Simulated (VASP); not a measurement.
# MnPbO3 (Pm-3m) in VASP: a series of runs

MnPbO3 is run at these levels: PBEsol+U; tasks: single point.

All numbers are computed with VASP 6.6.1; they aren't measurements. Logs are shortened: lines on timing, memory, paths and dates and some standing lists are left out, and cuts for length are marked.

### 1 The cell of the first run

The structure is cubic, space group Pm-3m (No. 221). The conventional cell has a = 3.915 Å, b = 3.915 Å, c = 3.915 Å, α = 90.00°, β = 90.00°, γ = 90.00°. Mn (site symmetry m-3m) has 6 O at 1.96 Å within 2.6 Å. Pb (site symmetry m-3m) has 12 O at 2.77 Å and 8 Mn at 3.39 Å within 3.6 Å. O (site symmetry 4/mmm) has 2 Mn at 1.96 Å within 2.6 Å.

### 2 Single point, PBEsol+U, collinear spin, ferromagnetic start

File INCAR:

```
SYSTEM = MnPbO3
PREC = Accurate
ENCUT = 520
EDIFF = 1E-6
ISMEAR = -1
SIGMA = 0.1
LREAL = .FALSE.
LASPH = .TRUE.
NELM = 150
ALGO = Normal
ISIF = 2
LWAVE = .FALSE.
LCHARG = .TRUE.
ISPIN = 2
MAGMOM = 4 0 0 0 0
LORBIT = 11
LMAXMIX = 4
LDAU = .TRUE.
LDAUTYPE = 2
LDAUL = 2 -1 -1
LDAUU = 2 0 0
LDAUJ = 0 0 0
LDAUPRINT = 1
GGA = PS
LELF = .TRUE.
LVHAR = .TRUE.
NBANDS = 34
```

File KPOINTS:

```
Automatic mesh
0
G
  7 7 7
  0 0 0
```

File POSCAR:

```
MnPbO3
1.0
    3.9146330000      0.0000000000      0.0000000000
    0.0000000000      3.9146330000      0.0000000000
    0.0000000000      0.0000000000      3.9146330000
Mn Pb O
1 1 3
Direct
    0.5000000000      0.5000000000      0.5000000000
    0.0000000000      0.0000000000      0.0000000000
    0.0000000000      0.5000000000      0.5000000000
    0.5000000000      0.0000000000      0.5000000000
    0.5000000000      0.5000000000      0.0000000000
```

Potentials or basis: VASP PAW PBE potentials, release 64 (Mn_pv, Pb_d, O).

Started as:

```
> cat potpaw_PBE.64/Mn_pv/POTCAR potpaw_PBE.64/Pb_d/POTCAR potpaw_PBE.64/O/POTCAR > POTCAR
> mpirun -np 1 vasp_std > vasp.out
```

OUTCAR:

```text
SYSTEM = MnPbO3
   PREC = Accurate
   ENCUT = 520
   EDIFF = 1E-6
   ISMEAR = -1
   LREAL = .FALSE.
   LASPH = .TRUE.
   NELM = 150
   ISIF = 2
   ISPIN = 2
   LORBIT = 11
   GGA = PS

 ion  position               nearest neighbor table
   1  0.500  0.500  0.500-   3 1.96   4 1.96   5 1.96   5 1.96   4 1.96   3 1.96   2 3.39   2 3.39
                             2 3.39   2 3.39   2 3.39   2 3.39   2 3.39   2 3.39
   2  0.000  0.000  0.000-   3 2.77   4 2.77   5 2.77   3 2.77   4 2.77   3 2.77   5 2.77   3 2.77
                             4 2.77   5 2.77   4 2.77   5 2.77   1 3.39   1 3.39   1 3.39   1 3.39
   3  0.000  0.500  0.500-   1 1.96   1 1.96   2 2.77   2 2.77   2 2.77   2 2.77
   4  0.500  0.000  0.500-   1 1.96   1 1.96   2 2.77   2 2.77   2 2.77   2 2.77
   5  0.500  0.500  0.000-   1 1.96   1 1.96   2 2.77   2 2.77   2 2.77   2 2.77

  LATTYP: Found a simple cubic cell.
 ALAT       =     3.9146330000

  Lattice vectors:

 A1 = (   3.9146330000,   0.0000000000,   0.0000000000)
 A2 = (   0.0000000000,   3.9146330000,   0.0000000000)
 A3 = (   0.0000000000,   0.0000000000,   3.9146330000)

Analysis of symmetry for initial positions (statically):
=====================================================================
 Subroutine PRICEL returns:
 Original cell was already a primitive cell.

 Routine SETGRP: Setting up the symmetry group for a
 simple cubic supercell.

 Subroutine GETGRP returns: Found 48 space group operations
 (whereof 48 operations were pure point group operations)
 out of a pool of 48 trial point group operations.

The static configuration has the point symmetry O_h .

Analysis of symmetry for dynamics (positions and initial velocities):
=====================================================================
 Subroutine PRICEL returns:
 Original cell was already a primitive cell.

 Routine SETGRP: Setting up the symmetry group for a
 simple cubic supercell.

 Subroutine GETGRP returns: Found 48 space group operations
 (whereof 48 operations were pure point group operations)
 out of a pool of 48 trial point group operations.

The dynamic configuration has the point symmetry O_h .

Analysis of structural, dynamic, and magnetic symmetry:
=====================================================================
 Subroutine PRICEL returns:
 Original cell was already a primitive cell.

 Routine SETGRP: Setting up the symmetry group for a
 simple cubic supercell.

 Subroutine GETGRP returns: Found 48 space group operations
 (whereof 48 operations were pure point group operations)
 out of a pool of 48 trial point group operations.
[... 175 lines left out ...]
  o =  0.9423  v =  0.0000 -1.0000  0.0000  0.0100 -0.0000  0.0000  0.0000  0.0000  0.0000  0.0000      0.0000  0.0000  0.0000  0.0000  0.0000  0.0000  0.0000  0.0000  0.0000  0.0000

 number of electron      44.9999970 magnetization       3.0223063

 Free energy of the ion-electron system (eV)
  ---------------------------------------------------
  ext. energy  EPLUGINS =         0.00000000
  ---------------------------------------------------
  free energy    TOTEN  =       -34.90885609 eV

  energy without entropy =      -34.85392767  energy(sigma->0) =      -34.88139188

 E-fermi :   5.8490     XC(G=0): -11.9437

 val. band max:        5.8308426934   @ k =   0.4286   0.4286   0.0000
 cond. band min:       5.8970665744   @ k =   0.1429   0.0000   0.0000
 fundamental gap:      0.0662238810
 Fermi energy:         5.8490003974

 spin component 1

 k-point     1 :       0.0000    0.0000    0.0000
  band No.  band energies     occupation
      1     -44.3915      1.00000
      2     -44.3915      1.00000
      3     -44.3915      1.00000
      4     -12.4577      1.00000
      5     -10.9684      1.00000
      6     -10.9684      1.00000
[... 729 lines left out ...]
     33      20.4181      0.00000
     34      23.2815      0.00000
 Fermi energy:         5.8490003974

 spin component 2

 k-point     1 :       0.0000    0.0000    0.0000
  band No.  band energies     occupation
      1     -40.9052      1.00000
      2     -40.9052      1.00000
      3     -40.9052      1.00000
      4     -12.4949      1.00000
      5     -10.9860      1.00000
      6     -10.9860      1.00000
[... 729 lines left out ...]
     33      20.7103      0.00000
     34      23.3968      0.00000

------------------------ aborting loop because EDIFF is reached ----------------------------------------

  FORCE on cell =-STRESS in cart. coord.  units (eV):
  Direction    XX          YY          ZZ          XY          YZ          ZX
  --------------------------------------------------------------------------------------
  -------------------------------------------------------------------------------------
  Total       -3.5134572     -3.5134572     -3.5134572     -0.0000000     -0.0000000      0.0000000
  in kB      -93.8365626    -93.8365626    -93.8365626     -0.0000000     -0.0000000      0.0000000
  external PRESSURE =     -93.8365626 kB  Pullay stress =       0.0000000 kB

 VOLUME and BASIS-vectors are now :
 -----------------------------------------------------------------------------
  energy-cutoff  :      520.00
  volume of cell :       59.99
      direct lattice vectors                 reciprocal lattice vectors
     3.914633000  0.000000000  0.000000000     0.255451788  0.000000000  0.000000000
     0.000000000  3.914633000  0.000000000     0.000000000  0.255451788  0.000000000
     0.000000000  0.000000000  3.914633000     0.000000000  0.000000000  0.255451788

 POSITION                                       TOTAL-FORCE (eV/Angst)
 -----------------------------------------------------------------------------------
      1.95732      1.95732      1.95732         0.000000      0.000000      0.000000
      0.00000      0.00000      0.00000         0.000000      0.000000      0.000000
      0.00000      1.95732      1.95732         0.000000      0.000000      0.000000
      1.95732      0.00000      1.95732         0.000000      0.000000      0.000000
      1.95732      1.95732      0.00000         0.000000      0.000000      0.000000
 -----------------------------------------------------------------------------------
    total drift:                                0.000000      0.000000     -0.000000

  FREE ENERGIE OF THE ION-ELECTRON SYSTEM (eV)
  ---------------------------------------------------
  free  energy   TOTEN  =       -34.9088560869 eV

  energy  without entropy=      -34.8539276730  energy(sigma->0) =      -34.88139188

 total charge

# of ion       s       p       d       tot
------------------------------------------
    1        0.308   6.371   4.832  11.511
    2        1.481   0.366   9.863  11.710
    3        1.569   3.372   0.000   4.941
    4        1.569   3.372   0.000   4.941
    5        1.569   3.372   0.000   4.941
--------------------------------------------------
tot          6.495  16.853  14.696  38.044

 magnetization (x)

# of ion       s       p       d       tot
------------------------------------------
    1        0.013   0.013   3.142   3.168
    2       -0.045   0.017   0.000  -0.028
    3        0.003  -0.071   0.000  -0.068
    4        0.003  -0.071   0.000  -0.068
    5        0.003  -0.071   0.000  -0.068
--------------------------------------------------
tot         -0.024  -0.183   3.142   2.935
```

OSZICAR:

```text
N       E                     dE             d eps       ncg     rms          rms(c)
DAV:   1     0.546698747244E+03    0.54670E+03   -0.23034E+04  2752   0.163E+03
DAV:   2     0.155209670096E+02   -0.53118E+03   -0.48896E+03  2850   0.459E+02
DAV:   3    -0.422315934701E+02   -0.57753E+02   -0.55500E+02  3176   0.164E+02
DAV:   4    -0.443125691185E+02   -0.20810E+01   -0.20705E+01  3204   0.321E+01
DAV:   5    -0.443703191018E+02   -0.57750E-01   -0.57711E-01  3468   0.581E+00    0.292E+01
DAV:   6    -0.423767692180E+02    0.19935E+01   -0.56342E+01  3192   0.671E+01    0.484E+01
DAV:   7    -0.363244327518E+02    0.60523E+01   -0.84417E+01  2910   0.772E+01    0.142E+01
DAV:   8    -0.351725717351E+02    0.11519E+01   -0.32842E+00  2914   0.150E+01    0.661E+00
DAV:   9    -0.348334119026E+02    0.33916E+00   -0.83156E-01  3206   0.102E+01    0.352E+00
DAV:  10    -0.349033472427E+02   -0.69935E-01   -0.18970E-01  2966   0.320E+00    0.221E+00
DAV:  11    -0.349159665378E+02   -0.12619E-01   -0.40591E-02  3630   0.159E+00    0.176E+00
DAV:  12    -0.349121263824E+02    0.38402E-02   -0.20434E-02  3518   0.110E+00    0.957E-01
DAV:  13    -0.349087426967E+02    0.33837E-02   -0.18397E-02  3188   0.165E+00    0.262E-01
DAV:  14    -0.349087574420E+02   -0.14745E-04   -0.20047E-03  3248   0.370E-01    0.241E-01
DAV:  15    -0.349089076551E+02   -0.15021E-03   -0.11831E-04  3110   0.834E-02    0.133E-01
DAV:  16    -0.349088472632E+02    0.60392E-04   -0.10934E-04  3078   0.138E-01    0.444E-02
DAV:  17    -0.349088562234E+02   -0.89602E-05   -0.24343E-05  2930   0.305E-02    0.190E-02
DAV:  18    -0.349088560869E+02    0.13651E-06   -0.21759E-06  2642   0.204E-02
   1 F= -.34908856E+02 E0= -.34881392E+02  d E =-.549284E-01  mag=     3.0227
```

Run time: 53 s. Hardware: 1 thread of AMD EPYC 9R45 (Zen 5), shared host; peak memory 0.19 GiB.

Results:

```
Free energy                                           : -34.9089 eV
Pressure                                              : -9.4 GPa
Band gap on the k mesh                                : zero (filled and empty bands overlap)
Net moment                                            : 3.02 μB per cell
Site moments                                          : Mn +3.17; Pb -0.03; O -0.07 μB
Valence electrons inside the program's atomic spheres : Mn 11.51; Pb 11.71; O 4.94
```

Levels at points of the mesh, in eV from the Fermi level:
Spin up:
| k point | band 20 | band 21 | band 22 | band 23 | band 24 | band 25 | band 26 | band 27 | band 28 | band 29 |
| --- | --- | --- | --- | --- | --- | --- | --- | --- | --- | --- |
| (0.00, 0.00, 0.00) | -1.50 | -1.50 | -1.19 | -1.19 | -1.19 | -1.10 | -1.10 | 7.75 | 7.75 | 7.75 |
Spin down:
| k point | band 17 | band 18 | band 19 | band 20 | band 21 | band 22 | band 23 | band 24 | band 25 | band 26 |
| --- | --- | --- | --- | --- | --- | --- | --- | --- | --- | --- |
| (0.00, 0.00, 0.00) | -1.50 | -1.50 | -1.34 | -1.34 | -1.34 | 1.49 | 1.49 | 1.49 | 2.11 | 2.11 |

Eigenvalues of the final occupation matrices:
```csv
site,spin,trace,eigenvalues
site 1 d,1,4.00,0.59 0.59 0.94 0.94 0.94
site 1 d,2,0.86,0.11 0.11 0.11 0.26 0.26
```

Caveat: the cell stands under tension; the PAW data sets were made with another functional, which shifts forces and pressure a little; spin-orbit coupling is left out, which moves the levels of the heavy elements; a cell with one magnetic atom can't hold antiferromagnetic order, which such compounds often take.

[end of part 1 of 2]
